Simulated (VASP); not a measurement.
# Tl7Se8 (a cell with a defect) in VASP: further runs, part 2 of 2

VASP 6.6.1. The steps go on from the part before.

## 4. Single point, PBEsol

INCAR reads:

```
ALGO = Normal
EDIFF = 1E-6
ENCUT = 520
GGA = PS
ISIF = 2
ISMEAR = -1
LASPH = True
LCHARG = False
LREAL = Auto
LWAVE = False
NBANDS = 82
NELECT = 140.0
NELM = 80
PREC = Accurate
SIGMA = 0.05
```

KPOINTS reads:

```
k-points
0
Gamma
  1 1 1
```

POSCAR reads:

```
Tl7Se8
1.0
    8.2357210000      0.0000000000      0.0000000000
    0.0000000000      8.2357210000      0.0000000000
    0.0000000000      0.0000000000      7.1496130000
Tl Se
7 8
Direct
   -0.0451933717     -0.0088031151      0.8116383362
   -0.0469539947     -0.0494674358      0.2951348556
   -0.0220745700      0.5046674116      0.2720706701
    0.4231930635     -0.0293477645      0.2627974409
    0.5135676646      0.4181540390      0.8013300860
    0.4673543458     -0.0097502089      0.8125614631
   -0.0254986783      0.4445390999      0.7943087269
    0.6188772058      0.1705133042      0.0937812998
    0.1997882153      0.3720257158      0.0354284910
    0.2500206114      0.1087943606      0.5608555316
    0.8878396925      0.2599772382      0.5387284598
    0.0748204073      0.6915970077      0.5510228316
    0.6535918349      0.8573384164      0.5292734026
    0.7622526309      0.6040029768      0.0592199886
    0.2844316849      0.7754269480     -0.0028812748
```

Potentials or basis: VASP PAW PBE potentials, release 64 (Tl_d, Se).

Run with:

```sh
$ cat potpaw_PBE.64/Tl_d/POTCAR potpaw_PBE.64/Se/POTCAR > POTCAR
$ mpirun -np 1 vasp_gam > vasp.out
```

OUTCAR:

```text
EDIFF = 1E-6
   ENCUT = 520
   GGA = PS
   ISIF = 2
   ISMEAR = -1
   LASPH = True
   LREAL = Auto
   NELECT = 140.0
   NELM = 80
   PREC = Accurate

 ion  position               nearest neighbor table
   1  0.955  0.991  0.812-  11 3.00  10 3.17  12 3.25  13 3.38   2 3.47   2 3.71   7 3.74   6 4.01

   2  0.953  0.951  0.295-  12 2.98  13 3.08  11 3.13  10 3.36   1 3.47   3 3.68   1 3.71   4 3.88

   3  0.978  0.505  0.272-  14 2.48  12 2.64   9 2.72  11 2.87   7 3.45   2 3.68   7 3.77
   4  0.423  0.971  0.263-   8 2.60  15 2.74  10 2.81  13 2.85   6 3.24   2 3.88   6 3.95
   5  0.514  0.418  0.801-   8 3.05   9 3.10  14 3.15   6 3.55   7 3.80
   6  0.467  0.990  0.813-  15 2.67  10 2.72  13 2.77   8 2.79   4 3.24   5 3.55   4 3.95   1 4.01

   7  0.975  0.445  0.794-  11 2.48   9 2.60  12 2.80  14 2.89   3 3.45   1 3.74   3 3.77   5 3.80

   8  0.619  0.171  0.094-   4 2.60   6 2.79   5 3.05
   9  0.200  0.372  0.035-   7 2.60   3 2.72   5 3.10
  10  0.250  0.109  0.561-   6 2.72   4 2.81   1 3.17   2 3.36
  11  0.888  0.260  0.539-   7 2.48   3 2.87   1 3.00   2 3.13
  12  0.075  0.692  0.551-   3 2.64   7 2.80   2 2.98   1 3.25
  13  0.654  0.857  0.529-   6 2.77   4 2.85   2 3.08   1 3.38
  14  0.762  0.604  0.059-   3 2.48   7 2.89   5 3.15
  15  0.284  0.775  0.997-   6 2.67   4 2.74

  LATTYP: Found a simple tetragonal cell.
 ALAT       =     8.2357210000
 C/A-ratio  =     0.8681222931

  Lattice vectors:

 A1 = (   8.2357210000,   0.0000000000,   0.0000000000)
 A2 = (   0.0000000000,   8.2357210000,   0.0000000000)
 A3 = (   0.0000000000,   0.0000000000,   7.1496130000)

Analysis of symmetry for initial positions (statically):
=====================================================================
 Subroutine PRICEL returns:
 Original cell was already a primitive cell.

 Routine SETGRP: Setting up the symmetry group for a
 simple tetragonal supercell.

 Subroutine GETGRP returns: Found  1 space group operations
 (whereof  1 operations were pure point group operations)
 out of a pool of 16 trial point group operations.

The static configuration has the point symmetry C_1 .

Analysis of symmetry for dynamics (positions and initial velocities):
=====================================================================
 Subroutine PRICEL returns:
 Original cell was already a primitive cell.

 Routine SETGRP: Setting up the symmetry group for a
 simple tetragonal supercell.

 Subroutine GETGRP returns: Found  1 space group operations
 (whereof  1 operations were pure point group operations)
 out of a pool of 16 trial point group operations.

The dynamic configuration has the point symmetry C_1 .

 Subroutine INISYM returns: Found  1 space group operations
 (whereof  1 operations are pure point group operations),
 and found     1 'primitive' translations

----------------------------------------------------------------------------------------

                                     Primitive cell

  volume of cell :     484.9375

  direct lattice vectors                    reciprocal lattice vectors
     8.235721000  0.000000000  0.000000000     0.121422277  0.000000000  0.000000000
     0.000000000  8.235721000  0.000000000     0.000000000  0.121422277  0.000000000
[... 74 lines left out ...]
   ions per type =               7   8
   NGX,Y,Z   is equivalent  to a cutoff of  12.92, 12.92, 12.56 a.u.
   NGXF,Y,Z  is equivalent  to a cutoff of  25.84, 25.84, 25.11 a.u.
 SYSTEM =  unknown system
   PREC   = accura    normal or accurate (medium, high low for compatibility)
   ISTART =      0    job   : 0-new  1-cont  2-samecut
   ICHARG =      2    charge: 1-file 2-atom 10-const
   ISPIN  =      1    spin polarized calculation?
   LNONCOLLINEAR =      F non collinear calculations
   LSORBIT =      F    spin-orbit coupling
   LASPH  =      T    aspherical Exc in radial PAW
   ENCUT  =  520.0 eV  38.22 Ry    6.18 a.u.  15.31 15.31 13.29*2*pi/ulx,y,z
   NELM   =     80;   NELMIN=  2; NELMDL= -5     # of ELM steps
   EDIFF  = 0.1E-05   stopping-criterion for ELM
   LREAL  =      T    real-space projection
   EDIFFG = 0.1E-04   stopping-criterion for IOM
   NSW    =      0    number of steps for IOM
   IBRION =     -1    ionic relax: 0-MD 1-quasi-New 2-CG
   NFREE  =      0    steps in history (QN), initial steepest desc. (CG)
   ISIF   =      2    stress and relaxation
   ISYM   =      2    0-nonsym 1-usesym 2-fastsym
   POTIM  = 0.5000    time-step for ionic-motion
   TEBEG  =    0.0;   TEEND  =   0.0 temperature during run
   PSTRESS=    0.0 pullay stress
   NELECT =     140.0000    total number of electrons
   NUPDOWN=      -1.0000    fix difference up-down
   EMIN   =  10.00;   EMAX   =-10.00  energy-range for DOS
   EFERMI =   0.00;   METHOD = LEGACY
   ISMEAR =    -1;   SIGMA  =   0.05  broadening in eV -4-tet -1-fermi 0-gaus
   EFERMI_NEDOS =   21; number of points for ismear=-14 and -15
   IALGO  =     38    algorithm
   IMIX   =      4    mixing-type and parameters
     AMIX     =   0.40;   BMIX     =  1.00
     AMIX_MAG =   1.60;   BMIX_MAG =  1.00
  volume/ion in A,a.u.               =      32.33       218.17
  Fermi-wavevector in a.u.,A,eV,Ry     =   1.081988  2.044660 15.928299  1.170697
  Thomas-Fermi vector in A             =   2.218018
   LORBIT       =      0    0 simple, 1 ext, 2 COOP (PROOUT), +10 PAW based schemes
   GGA     = PS    functional components
   LHFCALC =     F    Hartree Fock is set to
   AEXX    =    0.0000 exact exchange contribution
   IVDW    =     0    specifies the selected vdW correction
   LEPSILON=     F    determine dielectric tensor
   LRPA    =     F    only Hartree local field effects (RPA)
 non-spin polarized calculation
  energy-cutoff  :      520.00
  volume of cell :      484.94
 maximum number of plane-waves:      6580
 NGX is ok and might be reduce to    64
   NGX = 31   NGY = 31   NGZ = 27

 number of electron     139.9999992 magnetization

 Free energy of the ion-electron system (eV)
  ---------------------------------------------------
  ext. energy  EPLUGINS =         0.00000000
  ---------------------------------------------------
  free energy    TOTEN  =       -48.78574979 eV

  energy without entropy =      -48.78574291  energy(sigma->0) =      -48.78574635

 E-fermi :   3.1195     XC(G=0):  -8.8382

 val. band max:        2.4732527826   @ k =   0.0000   0.0000   0.0000
 cond. band min:       3.7674005584   @ k =   0.0000   0.0000   0.0000
 fundamental gap:      1.2941477758
 Fermi energy:         3.1194644084

 k-point     1 :       0.0000    0.0000    0.0000
  band No.  band energies     occupation
      1     -10.7121      2.00000
      2     -10.3323      2.00000
      3     -10.2783      2.00000
      4     -10.2099      2.00000
      5     -10.0511      2.00000
      6      -9.9647      2.00000
[... 74 lines left out ...]
     81       6.7102      0.00000
     82       6.9699      0.00000

------------------------ aborting loop because EDIFF is reached ----------------------------------------

  FORCE on cell =-STRESS in cart. coord.  units (eV):
  Direction    XX          YY          ZZ          XY          YZ          ZX
  --------------------------------------------------------------------------------------
  -------------------------------------------------------------------------------------
  Total        6.9666734      8.9364159     -0.4373339     -0.5514613     -2.8891789      3.0536184
  in kB       23.0170810     29.5248820     -1.4449005     -1.8219642     -9.5455122     10.0888010
  external PRESSURE =      17.0323542 kB  Pullay stress =       0.0000000 kB

 VOLUME and BASIS-vectors are now :
 -----------------------------------------------------------------------------
  energy-cutoff  :      520.00
  volume of cell :      484.94
      direct lattice vectors                 reciprocal lattice vectors
     8.235721000  0.000000000  0.000000000     0.121422277  0.000000000  0.000000000
     0.000000000  8.235721000  0.000000000     0.000000000  0.121422277  0.000000000
     0.000000000  0.000000000  7.149613000     0.000000000  0.000000000  0.139867710

 POSITION                                       TOTAL-FORCE (eV/Angst)
 -----------------------------------------------------------------------------------
      7.86352      8.16322      5.80290         0.004754     -0.472141      0.119053
      7.84902      7.82832      2.11010        -0.184669      0.218118     -0.093413
      8.05392      4.15630      1.94520         0.715812     -0.838553      1.413805
      3.48530      7.99402      1.87890        -0.266571     -0.577593      1.462161
      4.22960      3.44380      5.72920        -0.122391      0.314348     -0.193995
      3.84900      8.15542      5.80950         0.105998     -0.261457     -0.901066
      8.02572      3.66110      5.67900         0.261208      1.508529      0.604099
      5.09690      1.40430      0.67050         0.011295      0.032869     -0.695133
      1.64540      3.06390      0.25330        -0.077560     -0.458509      0.333731
      2.05910      0.89600      4.00990         0.270699     -0.385900     -0.480294
      7.31200      2.14110      3.85170        -1.096713     -0.214662     -1.305908
      0.61620      5.69580      3.93960        -0.009635     -0.006720      0.178172
      5.38280      7.06080      3.78410         0.124927      0.234721      0.220653
      6.27770      4.97440      0.42340        -0.378075      0.235683     -1.233347
      2.34250      6.38620      7.12901         0.640921      0.671265      0.571482
 -----------------------------------------------------------------------------------
    total drift:                                0.016313      0.012613      0.007852

  FREE ENERGIE OF THE ION-ELECTRON SYSTEM (eV)
  ---------------------------------------------------
  free  energy   TOTEN  =       -48.7857497891 eV

  energy  without entropy=      -48.7857429097  energy(sigma->0) =      -48.78574635
```

Wall time 38 s (1 thread of AMD EPYC 9R45 (Zen 5), shared host); peak memory 0.42 GiB.

Results:

```
Free energy   : -48.7857 eV
Largest force : 1.793 eV/Å
```

Forces in eV/Å, atoms in the order of the input:
```
Tl   0.005 -0.472  0.119
Tl  -0.185  0.218 -0.093
Tl   0.716 -0.839  1.414
Tl  -0.267 -0.578  1.462
Tl  -0.122  0.314 -0.194
Tl   0.106 -0.261 -0.901
Tl   0.261  1.509  0.604
Se   0.011  0.033 -0.695
Se  -0.078 -0.459  0.334
Se   0.271 -0.386 -0.480
Se  -1.097 -0.215 -1.306
Se  -0.010 -0.007  0.178
Se   0.125  0.235  0.221
Se  -0.378  0.236 -1.233
Se   0.641  0.671  0.571
```

Caveat: the k points lie up to 0.88 Å⁻¹ apart, too coarse for converged energies, forces and pressures; the cell carries a net charge on a neutralising background, which shifts energy and pressure; the cell is charged against a uniform background, so pressure and absolute levels hang on convention; the atoms stand as in a frame of molecular dynamics; the PAW data sets were made with another functional, which shifts forces and pressure a little; spin-orbit coupling is left out, which moves the levels of the heavy elements.

## 5. Molecular dynamics, PBEsol

INCAR reads:

```
SYSTEM = Tl7Se8
ALGO = Normal
EDIFF = 1E-5
ENCUT = 520
GGA = PS
IBRION = 0
ISIF = 2
ISMEAR = -1
ISYM = 0
LANGEVIN_GAMMA = 5 5
LASPH = .TRUE.
LCHARG = .FALSE.
LREAL = Auto
LWAVE = .FALSE.
MDALGO = 3
NBANDS = 82
NELECT = 140.0
NELM = 80
NELMIN = 4
NSW = 40
POTIM = 3.0
PREC = Accurate
RANDOM_SEED = 608056 0 0
SIGMA = 0.05
TEBEG = 1120.0
TEEND = 1120.0
```

KPOINTS reads:

```
k-points
0
G
  1 1 1
  0 0 0
```

POSCAR reads:

```
Tl7Se8
1.0
    8.2357210000      0.0000000000      0.0000000000
    0.0000000000      8.2357210000      0.0000000000
    0.0000000000      0.0000000000      7.1496130000
Tl Se
7 8
Direct
   -0.0258865400      0.0012934500      0.7467553400
   -0.0015618400     -0.0045898400      0.2594923200
   -0.0453293600      0.5027257000      0.2775619400
    0.4379032400      0.0322226400      0.1985419100
    0.5996933500      0.4515205500      0.6940083900
    0.5152823300     -0.0039522500      0.7272592200
    0.0259418500      0.5047356800      0.8154386600
    0.7010343800      0.1369779400      0.0382645400
    0.1624810600      0.3237802000      0.0460984000
    0.3242972000      0.1725682700      0.4928708400
    0.8938748000      0.2963690200      0.5380676900
    0.0911094600      0.7083417600      0.5441231600
    0.6633093800      0.8537486900      0.4277885800
    0.8480853100      0.7018533900      0.0178588500
    0.3001687900      0.8478834300     -0.0249923800
```

Potentials or basis: VASP PAW PBE potentials, release 64 (Tl_d, Se).

Run with:

```sh
$ cat potpaw_PBE.64/Tl_d/POTCAR potpaw_PBE.64/Se/POTCAR > POTCAR
$ mpirun -np 1 vasp_gam > vasp.out
```

OUTCAR:

```text
SYSTEM = Tl7Se8
   EDIFF = 1E-5
   ENCUT = 520
   GGA = PS
   IBRION = 0
   ISIF = 2
   ISMEAR = -1
   ISYM = 0
   LASPH = .TRUE.
   LREAL = Auto
   NELECT = 140.0
   NELM = 80
   NELMIN = 4
   NSW = 40
   POTIM = 3.0
   PREC = Accurate
   TEBEG = 1120.0

 ion  position               nearest neighbor table
   1  0.974  0.001  0.747-  11 2.93  12 2.97   8 3.26  14 3.30  15 3.39   2 3.49   2 3.67   6 3.78

   2  0.998  0.995  0.259-   8 3.14  12 3.21  14 3.22  13 3.23  11 3.29   9 3.39  15 3.43   1 3.49
                             4 3.66   1 3.67   3 4.08
   3  0.955  0.503  0.278-  11 2.57  14 2.63  12 2.79   9 2.80   7 3.36   7 3.89   2 4.08
   4  0.438  0.032  0.199-  15 2.48  10 2.58   8 2.60  13 2.88   6 3.44   2 3.66   6 3.85
   5  0.600  0.452  0.694-  11 2.96   7 3.64   6 3.82
   6  0.515  0.996  0.727-  10 2.72  13 2.73  15 2.79   8 2.94   4 3.44   1 3.78   5 3.82   4 3.85

   7  0.026  0.505  0.815-   9 2.49  12 2.62  14 2.62  11 2.84   3 3.36   5 3.64   3 3.89
[... 335 lines left out ...]

 number of electron     140.0000004 magnetization

------------------------ aborting loop because EDIFF is reached ----------------------------------------
[... 113 lines left out ...]
--------------------------------------- Ionic step       40  -------------------------------------------

 number of electron     139.9999995 magnetization

 Free energy of the ion-electron system (eV)
  ---------------------------------------------------
  ext. energy  EPLUGINS =         0.00000000
  ---------------------------------------------------
  free energy    TOTEN  =       -48.08732471 eV

  energy without entropy =      -48.08727583  energy(sigma->0) =      -48.08730027

 E-fermi :   3.1846     XC(G=0):  -8.8092

 val. band max:        2.6147827277   @ k =   0.0000   0.0000   0.0000
 cond. band min:       3.7260040213   @ k =   0.0000   0.0000   0.0000
 fundamental gap:      1.1112212936
 Fermi energy:         3.1845800640

 k-point     1 :       0.0000    0.0000    0.0000
  band No.  band energies     occupation
      1     -10.9514      2.00000
      2     -10.7472      2.00000
      3     -10.5709      2.00000
      4      -9.8826      2.00000
      5      -9.6405      2.00000
      6      -9.5166      2.00000
[... 122 lines left out ...]
  ENERGY OF THE ELECTRON-ION-THERMOSTAT SYSTEM (eV)
  ---------------------------------------------------
% ion-electron   TOTEN  =       -48.087325  see above
  kinetic energy EKIN   =         1.919798
  kin. lattice  EKIN_LAT=         0.000000  (temperature  990.14 K)
  nose potential ES     =         0.000000
  nose kinetic   EPS    =         0.000000
  ---------------------------------------------------
  total energy   ETOTAL =       -46.167527 eV
```

OSZICAR:

```text
N       E                     dE             d eps       ncg     rms          rms(c)
DAV:   1     0.115421705594E+04    0.11542E+04   -0.76359E+04   164   0.161E+03
[... 315 lines left out ...]
     39 T=   968. E= -.46237103E+02 F= -.48113973E+02 E0= -.48113949E+02  EK= 0.18769E+01 SP= 0.00E+00 SK= 0.00E+00
       N       E                     dE             d eps       ncg     rms          rms(c)
DAV:   1    -0.480837392025E+02    0.30242E-01   -0.24029E-01   164   0.219E+00    0.223E-01
DAV:   2    -0.480873776173E+02   -0.36384E-02   -0.38811E-02   164   0.562E-01    0.111E-01
DAV:   3    -0.480873591626E+02    0.18455E-04   -0.50923E-04   192   0.776E-02    0.718E-02
DAV:   4    -0.480873332348E+02    0.25928E-04   -0.59374E-05   144   0.244E-02    0.462E-02
DAV:   5    -0.480873247082E+02    0.85266E-05   -0.22887E-05   120   0.137E-02
     40 T=   990. E= -.46167527E+02 F= -.48087325E+02 E0= -.48087300E+02  EK= 0.19198E+01 SP= 0.00E+00 SK= 0.00E+00
```

CONTCAR:

```text
Tl7Se8
   1.00000000000000
     8.2357209999999998    0.0000000000000000    0.0000000000000000
     0.0000000000000000    8.2357209999999998    0.0000000000000000
     0.0000000000000000    0.0000000000000000    7.1496130000000004
  Tl              Se
     7     8
Direct
     0.9699318765753593   -0.0389914452296417    0.7278649745645194
[... 29 lines left out ...]
  0.13362241E-02  0.28616651E-02 -0.18497330E-02

           1
   3.00000000000000
  0.10000000E+01  0.00000000E+00  0.00000000E+00  0.00000000E+00
  0.97003874E+00  0.95933159E+00  0.72789120E+00
  0.10119979E-01  0.97744242E+00  0.28936111E+00
  0.94166896E+00  0.49536841E+00  0.29824613E+00
  0.45304280E+00  0.17013002E-01  0.18186272E+00
  0.61896379E+00  0.45840200E+00  0.68379856E+00
  0.47148579E+00  0.99071595E+00  0.71583111E+00
[... 37 lines left out ...]
  0.00000000E+00  0.00000000E+00  0.00000000E+00
  0.00000000E+00  0.00000000E+00  0.00000000E+00
```

Wall time 12 min (1 thread of AMD EPYC 9R45 (Zen 5), shared host); peak memory 0.54 GiB.

Step by step:
```csv
step,potential energy change (eV),largest force (eV/Å),pressure (GPa),volume (Å³),temperature (K)
1,0.0000,1.6622,2.58,484.94,1084
2,0.0420,1.6416,2.78,484.94,1026
3,0.0942,1.5947,2.99,484.94,1010
4,0.1600,1.5246,3.20,484.94,1019
5,0.2276,1.5321,3.39,484.94,992
6,0.3106,1.7778,3.57,484.94,957
7,0.3946,1.9954,3.74,484.94,921
8,0.4639,2.1863,3.87,484.94,903
9,0.5252,2.2954,3.96,484.94,876
10,0.5626,2.3209,4.00,484.94,869
11,0.5925,2.3234,4.02,484.94,914
12,0.6105,2.2934,4.02,484.94,962
13,0.6177,2.3173,4.00,484.94,1026
14,0.6041,2.2752,3.94,484.94,1109
15,0.5787,2.1761,3.85,484.94,1192
16,0.5549,2.0523,3.74,484.94,1216
17,0.5381,1.9267,3.64,484.94,1138
18,0.5220,1.8514,3.52,484.94,1067
19,0.5035,1.8316,3.38,484.94,1030
20,0.4824,1.7779,3.23,484.94,1016
21,0.4592,1.6952,3.07,484.94,1032
22,0.4384,1.6069,2.92,484.94,1040
23,0.4136,1.5187,2.78,484.94,1081
24,0.4005,1.5193,2.65,484.94,1147
25,0.3915,1.5873,2.51,484.94,1187
26,0.3881,1.6531,2.39,484.94,1187
27,0.3948,1.7201,2.27,484.94,1144
28,0.4023,1.7765,2.16,484.94,1101
29,0.4166,1.8229,2.07,484.94,1152
30,0.4304,1.8614,1.99,484.94,1208
31,0.4500,1.8765,1.93,484.94,1143
32,0.4718,1.8985,1.91,484.94,1075
33,0.4977,1.9242,1.90,484.94,1008
34,0.5222,1.9371,1.89,484.94,975
35,0.5546,1.9587,1.88,484.94,1000
36,0.5901,1.9668,1.89,484.94,1000
37,0.6226,1.9629,1.89,484.94,955
38,0.6515,1.9774,1.89,484.94,941
39,0.6777,2.1340,1.89,484.94,968
40,0.7044,2.2817,1.90,484.94,990
```

Caveat: the k points lie up to 0.88 Å⁻¹ apart, too coarse for converged energies, forces and pressures; the cell carries a net charge on a neutralising background, which shifts energy and pressure; the cell is charged against a uniform background, so pressure and absolute levels hang on convention; the PAW data sets were made with another functional, which shifts forces and pressure a little; spin-orbit coupling is left out, which moves the levels of the heavy elements.
